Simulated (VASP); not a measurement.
# SrAl2H2 (P-3m1) in VASP: further runs

SrAl2H2 is run at these levels: PBEsol; tasks: single point.

Program: VASP 6.6.1. These are calculated values, not measurements. Logs are shortened: lines on timing, memory, paths and dates and some standing lists are left out, and cuts for length are marked.

**1. The cell of the first run**

It takes space group P-3m1 (No. 164, trigonal). The conventional cell has a = 4.344 Å, b = 4.344 Å, c = 4.533 Å, α = 90.00°, β = 90.00°, γ = 120.00°. Within 3.6 Å of Sr (site symmetry -3m) lie 6 H at 2.55 Å and 12 Al at 3.26 to 3.51 Å. Within 2.2 Å of Al (site symmetry 3m) lie 1 H at 1.64 Å. Within 2.2 Å of H (site symmetry 3m) lie 1 Al at 1.64 Å.

**2. Single point, PBEsol (strain -0.040 along x and y, -0.040 along z)**

Input file INCAR:

```
SYSTEM = SrAl2H2
ALGO = Normal
EDIFF = 1E-6
ENCUT = 520
GGA = PS
ISIF = 2
ISMEAR = 0
LASPH = .True.
LCHARG = .False.
LREAL = .False.
LWAVE = .False.
NBANDS = 17
NELM = 100
PREC = Accurate
SIGMA = 0.15
```

Input file KPOINTS:

```
k-points
0
Gamma
  12 12 10
  0 0 0
```

Input file POSCAR:

```
SrAl2H2
1.0
    4.3442860214      0.0000000000      0.0000000000
   -2.1721430107      3.7622620558      0.0000000000
    0.0000000000      0.0000000000      4.5325440000
Sr Al H
1 2 2
Direct
    0.0000000000      0.0000000000      0.0000000000
    0.3333333333      0.6666666667      0.4589000000
    0.6666666667      0.3333333333      0.5411000000
    0.3333333333      0.6666666667      0.0976000000
    0.6666666667      0.3333333333      0.9024000000
```

Potentials or basis: VASP PAW PBE potentials, release 64 (Sr_sv, Al, H).

Started as:

```
> cat potpaw_PBE.64/Sr_sv/POTCAR potpaw_PBE.64/Al/POTCAR potpaw_PBE.64/H/POTCAR > POTCAR
> mpirun -np 1 vasp_std > vasp.out
```

OUTCAR:

```text
SYSTEM = SrAl2H2
   EDIFF = 1E-6
   ENCUT = 520
   GGA = PS
   ISIF = 2
   ISMEAR = 0
   LASPH = .True.
   LREAL = .False.
   NELM = 100
   PREC = Accurate

 ion  position               nearest neighbor table
   1  0.000  0.000  0.000-   4 2.55   5 2.55   4 2.55   5 2.55   5 2.55   4 2.55   2 3.26   3 3.26
                             2 3.26   3 3.26   2 3.26   3 3.26   3 3.51   2 3.51   2 3.51   3 3.51
   2  0.333  0.667  0.459-   4 1.64   3 2.54   3 2.54   3 2.54   1 3.26   1 3.26   1 3.26   1 3.51
                             1 3.51   1 3.51
   3  0.667  0.333  0.541-   5 1.64   2 2.54   2 2.54   2 2.54   1 3.26   1 3.26   1 3.26   1 3.51
                             1 3.51   1 3.51
   4  0.333  0.667  0.098-   2 1.64   1 2.55   1 2.55   1 2.55
   5  0.667  0.333  0.902-   3 1.64   1 2.55   1 2.55   1 2.55

  LATTYP: Found a hexagonal cell.
 ALAT       =     4.3442860214
 C/A-ratio  =     1.0433346188

  Lattice vectors:

 A1 = (   4.3442860214,   0.0000000000,   0.0000000000)
 A2 = (  -2.1721430107,   3.7622620558,   0.0000000000)
 A3 = (   0.0000000000,   0.0000000000,   4.5325440000)

Analysis of symmetry for initial positions (statically):
=====================================================================
 Subroutine PRICEL returns:
 Original cell was already a primitive cell.

 Routine SETGRP: Setting up the symmetry group for a
 hexagonal supercell.

 Subroutine GETGRP returns: Found 12 space group operations
 (whereof 12 operations were pure point group operations)
 out of a pool of 24 trial point group operations.

The static configuration has the point symmetry D_3d.

Analysis of symmetry for dynamics (positions and initial velocities):
=====================================================================
 Subroutine PRICEL returns:
 Original cell was already a primitive cell.

 Routine SETGRP: Setting up the symmetry group for a
 hexagonal supercell.

 Subroutine GETGRP returns: Found 12 space group operations
 (whereof 12 operations were pure point group operations)
 out of a pool of 24 trial point group operations.

The dynamic configuration has the point symmetry D_3d.

 Subroutine INISYM returns: Found 12 space group operations
 (whereof 12 operations are pure point group operations),
 and found     1 'primitive' translations

----------------------------------------------------------------------------------------

                                     Primitive cell

  volume of cell :      74.0815

  direct lattice vectors                    reciprocal lattice vectors
     4.344286021  0.000000000  0.000000000     0.230187422  0.132898770  0.000000000
    -2.172143011  3.762262056  0.000000000     0.000000000  0.265797540  0.000000000
     0.000000000  0.000000000  4.532544000     0.000000000  0.000000000  0.220626650

  length of vectors
     4.344286021  4.344286021  4.532544000     0.265797540  0.265797540  0.220626650

  position of ions in fractional coordinates (direct lattice)
     0.000000000  0.000000000  0.000000000
     0.333333333  0.666666667  0.458900000
     0.666666667  0.333333333  0.541100000
     0.333333333  0.666666667  0.097600000
     0.666666667  0.333333333  0.902400000

  ion indices of the primitive-cell ions
   primitive index   ion index
                 1           1
                 2           2
                 3           3
                 4           4
                 5           5

----------------------------------------------------------------------------------------

 KPOINTS: k-points

Automatic generation of k-mesh.
 Grid dimensions read from file:
 generate k-points for:   12   12   10

 Generating k-lattice:

  Cartesian coordinates                     Fractional coordinates (reciprocal lattice)
     0.019182285  0.011074898  0.000000000     0.083333333  0.000000000  0.000000000
     0.000000000  0.022149795  0.000000000     0.000000000  0.083333333  0.000000000
     0.000000000  0.000000000  0.022062665     0.000000000  0.000000000  0.100000000

  Length of vectors
     0.022149795  0.022149795  0.022062665

  Shift w.r.t. Gamma in fractional coordinates (k-lattice)
     0.000000000  0.000000000  0.000000000

 Subroutine IBZKPT returns following result:
 ===========================================

 Found    162 irreducible k-points:

 Following reciprocal coordinates:
            Coordinates               Weight
  0.000000  0.000000  0.000000      1.000000
  0.083333  0.000000  0.000000      6.000000
  0.166667  0.000000  0.000000      6.000000
  0.250000  0.000000  0.000000      6.000000
  0.333333  0.000000  0.000000      6.000000
  0.416667  0.000000  0.000000      6.000000
[... 16 lines left out ...]
  0.166667  0.000000  0.100000      6.000000
  0.000000  0.166667  0.100000      6.000000
 [... further k-points ...]
   k-points           NKPTS =    162   k-points in BZ     NKDIM =    162   number of bands    NBANDS=     17
   number of dos      NEDOS =    301   number of ions     NIONS =      5
   total plane-waves  NPLWV =  36864
   dimension x,y,z NGX =    32 NGY =   32 NGZ =   36
   dimension x,y,z NGXF=    64 NGYF=   64 NGZF=   72
   ions per type =               1   2   2
   NGX,Y,Z   is equivalent  to a cutoff of  12.25, 12.25, 13.20 a.u.
   NGXF,Y,Z  is equivalent  to a cutoff of  24.49, 24.49, 26.41 a.u.
 SYSTEM =  SrAl2H2
   PREC   = accura    normal or accurate (medium, high low for compatibility)
   ISTART =      0    job   : 0-new  1-cont  2-samecut
   ICHARG =      2    charge: 1-file 2-atom 10-const
   ISPIN  =      1    spin polarized calculation?
   LNONCOLLINEAR =      F non collinear calculations
   LSORBIT =      F    spin-orbit coupling
   LASPH  =      T    aspherical Exc in radial PAW
   ENCUT  =  520.0 eV  38.22 Ry    6.18 a.u.   8.08  8.08  8.43*2*pi/ulx,y,z
   NELM   =    100;   NELMIN=  2; NELMDL= -5     # of ELM steps
   EDIFF  = 0.1E-05   stopping-criterion for ELM
   LREAL  =      F    real-space projection
   EDIFFG = 0.1E-04   stopping-criterion for IOM
   NSW    =      0    number of steps for IOM
   IBRION =     -1    ionic relax: 0-MD 1-quasi-New 2-CG
   NFREE  =      0    steps in history (QN), initial steepest desc. (CG)
   ISIF   =      2    stress and relaxation
   ISYM   =      2    0-nonsym 1-usesym 2-fastsym
   POTIM  = 0.5000    time-step for ionic-motion
   TEBEG  =    0.0;   TEEND  =   0.0 temperature during run
   PSTRESS=    0.0 pullay stress
   NELECT =      18.0000    total number of electrons
   NUPDOWN=      -1.0000    fix difference up-down
   EMIN   =  10.00;   EMAX   =-10.00  energy-range for DOS
   EFERMI =   0.00;   METHOD = LEGACY
   ISMEAR =     0;   SIGMA  =   0.15  broadening in eV -4-tet -1-fermi 0-gaus
   EFERMI_NEDOS =   21; number of points for ismear=-14 and -15
   IALGO  =     38    algorithm
   IMIX   =      4    mixing-type and parameters
     AMIX     =   0.40;   BMIX     =  1.00
     AMIX_MAG =   1.60;   BMIX_MAG =  1.00
  volume/ion in A,a.u.               =      14.82        99.99
  Fermi-wavevector in a.u.,A,eV,Ry     =   1.021557  1.930462 14.198744  1.043578
  Thomas-Fermi vector in A             =   2.155188
   LORBIT       =      0    0 simple, 1 ext, 2 COOP (PROOUT), +10 PAW based schemes
   GGA     = PS    functional components
   LHFCALC =     F    Hartree Fock is set to
   AEXX    =    0.0000 exact exchange contribution
   IVDW    =     0    specifies the selected vdW correction
   LEPSILON=     F    determine dielectric tensor
   LRPA    =     F    only Hartree local field effects (RPA)
 non-spin polarized calculation
 Gauss-broadening in eV      SIGMA  =   0.15
  energy-cutoff  :      520.00
  volume of cell :       74.08
 maximum number of plane-waves:      2010
   NGX = 17   NGY = 17   NGZ = 17

 number of electron      18.0000002 magnetization

 Free energy of the ion-electron system (eV)
  ---------------------------------------------------
  ext. energy  EPLUGINS =         0.00000000
  ---------------------------------------------------
  free energy    TOTEN  =       -18.00354527 eV

  energy without entropy =      -18.00055925  energy(sigma->0) =      -18.00205226

 E-fermi :   4.6894     XC(G=0):  -9.6639

 val. band max:        4.6780593821   @ k =   0.0000   0.0000   0.3000
 cond. band min:       4.6943236533   @ k =   0.0000   0.0833   0.4000
 fundamental gap:      0.0162642712
 Fermi energy:         4.6894026158

 k-point     1 :       0.0000    0.0000    0.0000
  band No.  band energies     occupation
      1     -30.4677      2.00000
      2     -12.5768      2.00000
      3     -12.5128      2.00000
      4     -12.5128      2.00000
      5      -4.4996      2.00000
      6       0.4904      2.00000
[... 9 lines left out ...]
     16       9.6117      0.00000
     17       9.6117      0.00000

 k-point     2 :       0.0833    0.0000    0.0000
  band No.  band energies     occupation
      1     -30.4669      2.00000
      2     -12.5745      2.00000
      3     -12.5307      2.00000
      4     -12.5159      2.00000
      5      -4.4150      2.00000
      6       0.3510      2.00000
[... 9 lines left out ...]
     16       9.5029      0.00000
     17       9.7916      0.00000

 k-point     3 :       0.1667    0.0000    0.0000
  band No.  band energies     occupation
      1     -30.4649      2.00000
      2     -12.5788      2.00000
      3     -12.5680      2.00000
      4     -12.5241      2.00000
      5      -4.1694      2.00000
      6      -0.0104      2.00000
[... 9 lines left out ...]
     16       9.7303      0.00000
     17      10.3239      0.00000

 k-point     4 :       0.2500    0.0000    0.0000
  band No.  band energies     occupation
      1     -30.4622      2.00000
      2     -12.6423      2.00000
      3     -12.5595      2.00000
      4     -12.5354      2.00000
      5      -3.7864      2.00000
      6      -0.4869      2.00000
[... 9 lines left out ...]
     16      10.2758      0.00000
     17      11.1212      0.00000

 k-point     5 :       0.3333    0.0000    0.0000
  band No.  band energies     occupation
      1     -30.4594      2.00000
      2     -12.7040      2.00000
      3     -12.5509      2.00000
      4     -12.5466      2.00000
      5      -3.3008      2.00000
      6      -1.0059      2.00000
[... 9 lines left out ...]
     16      10.6646      0.00000
     17      11.6360      0.00000

 k-point     6 :       0.4167    0.0000    0.0000
  band No.  band energies     occupation
      1     -30.4574      2.00000
      2     -12.7480      2.00000
      3     -12.5548      2.00000
      4     -12.5445      2.00000
      5      -2.7604      2.00000
      6      -1.5382      2.00000
[... 9 lines left out ...]
     16      11.3589      0.00000
     17      12.5507      0.00000
[... 281 lines left out ...]
 k-point    21 :       0.0833    0.0000    0.1000
  band No.  band energies     occupation
      1     -30.4667      2.00000
      2     -12.5854      2.00000
      3     -12.5296      2.00000
      4     -12.5150      2.00000
      5      -4.3363      2.00000
      6       0.0568      2.00000
[... 9 lines left out ...]
     16       9.4608      0.00000
     17       9.5216      0.00000

 k-point    22 :       0.0000    0.0833    0.1000
  band No.  band energies     occupation
      1     -30.4667      2.00000
      2     -12.5854      2.00000
      3     -12.5297      2.00000
      4     -12.5150      2.00000
      5      -4.3369      2.00000
      6       0.0663      2.00000
[... 9 lines left out ...]
     16       9.3096      0.00000
     17       9.8923      0.00000

 k-point    23 :       0.1667    0.0000    0.1000
  band No.  band energies     occupation
      1     -30.4647      2.00000
      2     -12.5831      2.00000
      3     -12.5728      2.00000
      4     -12.5233      2.00000
      5      -4.0926      2.00000
      6      -0.1798      2.00000
[... 9 lines left out ...]
     16       9.6714      0.00000
     17      10.0704      0.00000

 k-point    24 :       0.0000    0.1667    0.1000
  band No.  band energies     occupation
      1     -30.4647      2.00000
      2     -12.5798      2.00000
      3     -12.5761      2.00000
      4     -12.5233      2.00000
      5      -4.0979      2.00000
      6      -0.1210      2.00000
[... 9 lines left out ...]
     16       9.7942      0.00000
     17      10.1921      0.00000

 [... further k-points ...]

------------------------ aborting loop because EDIFF is reached ----------------------------------------

  FORCE on cell =-STRESS in cart. coord.  units (eV):
  Direction    XX          YY          ZZ          XY          YZ          ZX
  --------------------------------------------------------------------------------------
  -------------------------------------------------------------------------------------
  Total        3.0166716      3.0166716      3.1539218      0.0000000      0.0000000      0.0000000
  in kB       65.2422807     65.2422807     68.2106237      0.0000000      0.0000000      0.0000000
  external PRESSURE =      66.2317284 kB  Pullay stress =       0.0000000 kB

 VOLUME and BASIS-vectors are now :
 -----------------------------------------------------------------------------
  energy-cutoff  :      520.00
  volume of cell :       74.08
      direct lattice vectors                 reciprocal lattice vectors
     4.344286021  0.000000000  0.000000000     0.230187422  0.132898770  0.000000000
    -2.172143011  3.762262056  0.000000000     0.000000000  0.265797540  0.000000000
     0.000000000  0.000000000  4.532544000     0.000000000  0.000000000  0.220626650

 POSITION                                       TOTAL-FORCE (eV/Angst)
 -----------------------------------------------------------------------------------
      0.00000      0.00000      0.00000        -0.000000      0.000000     -0.000000
     -0.00000      2.50817      2.07998         0.000000      0.000000      0.594502
      2.17214      1.25409      2.45256         0.000000      0.000000     -0.594502
     -0.00000      2.50817      0.44238        -0.000000     -0.000000     -0.647210
      2.17214      1.25409      4.09017        -0.000000      0.000000      0.647210
 -----------------------------------------------------------------------------------
    total drift:                                0.000000     -0.000000      0.000000

  FREE ENERGIE OF THE ION-ELECTRON SYSTEM (eV)
  ---------------------------------------------------
  free  energy   TOTEN  =       -18.0035452708 eV

  energy  without entropy=      -18.0005592527  energy(sigma->0) =      -18.00205226
```

It took 2.2 min on 1 thread of Intel Xeon Platinum 8488C (Sapphire Rapids), shared host; peak memory 0.34 GiB.

Results:

* Free energy: -18.0035 eV
* Pressure: 6.6 GPa
* Largest force: 0.647 eV/Å
* Band gap on the k mesh: zero (bands 9 and 10 overlap by 0.90 eV)

Forces in eV/Å, atoms in the order of the input:
```
Sr   0.000  0.000  0.000
Al   0.000  0.000  0.595
Al   0.000  0.000 -0.595
H    0.000  0.000 -0.647
H    0.000  0.000  0.647
```

Levels at points of the mesh, in eV from the Fermi level:
```csv
k point,band 5,band 6,band 7,band 8,band 9,band 10,band 11,band 12,band 13,band 14
"(0.00, 0.00, 0.00)",-9.19,-4.20,-3.46,-0.54,-0.54,0.56,3.06,3.06,4.11,4.11
"(0.50, 0.00, 0.00)",-7.04,-6.63,-2.98,-1.75,-0.90,-0.30,2.64,2.68,2.89,4.76
"(0.00, 0.00, 0.50)",-7.54,-7.23,-2.37,0.60,0.60,1.16,1.16,1.86,1.86,2.20
"(0.50, 0.00, 0.50)",-6.78,-5.69,-4.33,-3.72,-1.40,1.70,3.12,4.15,5.16,5.26
```

Caveat: the cell differs from its parent crystal (strain -0.040 along x and y, -0.040 along z); the cell stands under pressure; the PAW data sets were made with another functional, which shifts forces and pressure a little.

**3. Single point, PBEsol (strain -0.080 along x and y, +0.080 along z)**

Input file INCAR:

```
PREC = Accurate
ENCUT = 520
EDIFF = 1E-6
ISMEAR = 0
SIGMA = 0.15
LREAL = F
LASPH = T
NELM = 100
ALGO = Normal
ISIF = 2
LWAVE = F
LCHARG = T
GGA = PS
LELF = T
LVHAR = T
NBANDS = 17
```

Input file KPOINTS:

```
Automatic mesh
0
Gamma
  12 12 10
```

POSCAR: that of step 2 with these lines changed.

```diff
@@ -2,5 +2,5 @@
 1.0
-    4.3442860214      0.0000000000      0.0000000000
-   -2.1721430107      3.7622620558      0.0000000000
-    0.0000000000      0.0000000000      4.5325440000
+    4.1632741038      0.0000000000      0.0000000000
+   -2.0816370519      3.6055011368      0.0000000000
+    0.0000000000      0.0000000000      5.0991120000
 Sr Al H
```

Potentials or basis: VASP PAW PBE potentials, release 64 (Sr_sv, Al, H).

Started as:

```
> cat potpaw_PBE.64/Sr_sv/POTCAR potpaw_PBE.64/Al/POTCAR potpaw_PBE.64/H/POTCAR > POTCAR
> mpirun -np 1 vasp_std > vasp.out
```

Run time: 2.6 min. Hardware: 1 thread of Intel Xeon Platinum 8488C (Sapphire Rapids), shared host; peak memory 0.36 GiB.

Results (log left out):

```yaml
Free_energy: -17.5769 eV
Pressure: 6.0 GPa
Largest_force: 0.673 eV/Å
Band_gap_on_the_k_mesh: zero (bands 9 and 10 overlap by 1.48 eV)
```

Forces on the atoms (eV/Å):
```
Sr   0.000  0.000  0.000
Al   0.000  0.000 -0.673
Al   0.000  0.000  0.673
H    0.000  0.000  0.634
H    0.000  0.000 -0.634
```

Stress tensor (GPa, compression positive):
```
12.38  0.00  0.00
 0.00 12.38  0.00
 0.00  0.00 -6.67
```

Levels at points of the mesh, in eV from the Fermi level:
| k point | band 7 | band 8 | band 9 | band 10 | band 11 | band 12 |
| --- | --- | --- | --- | --- | --- | --- |
| (0.00, 0.00, 0.00) | -4.07 | 0.06 | 0.06 | 0.49 | 3.42 | 3.42 |
| (0.50, 0.00, 0.00) | -3.44 | -2.42 | -0.71 | -0.65 | 1.87 | 2.10 |
| (0.00, 0.00, 0.50) | -2.06 | 0.83 | 0.83 | 1.16 | 1.70 | 1.70 |
| (0.50, 0.00, 0.50) | -4.26 | -3.89 | -1.12 | 1.75 | 2.20 | 3.87 |

Caveat: the cell differs from its parent crystal (strain -0.080 along x and y, +0.080 along z); the stress differs along the axes, from -7 to 12 GPa; the PAW data sets were made with another functional, which shifts forces and pressure a little.

The gap in the log of VASP goes by the Fermi energy; the results here count the filled bands.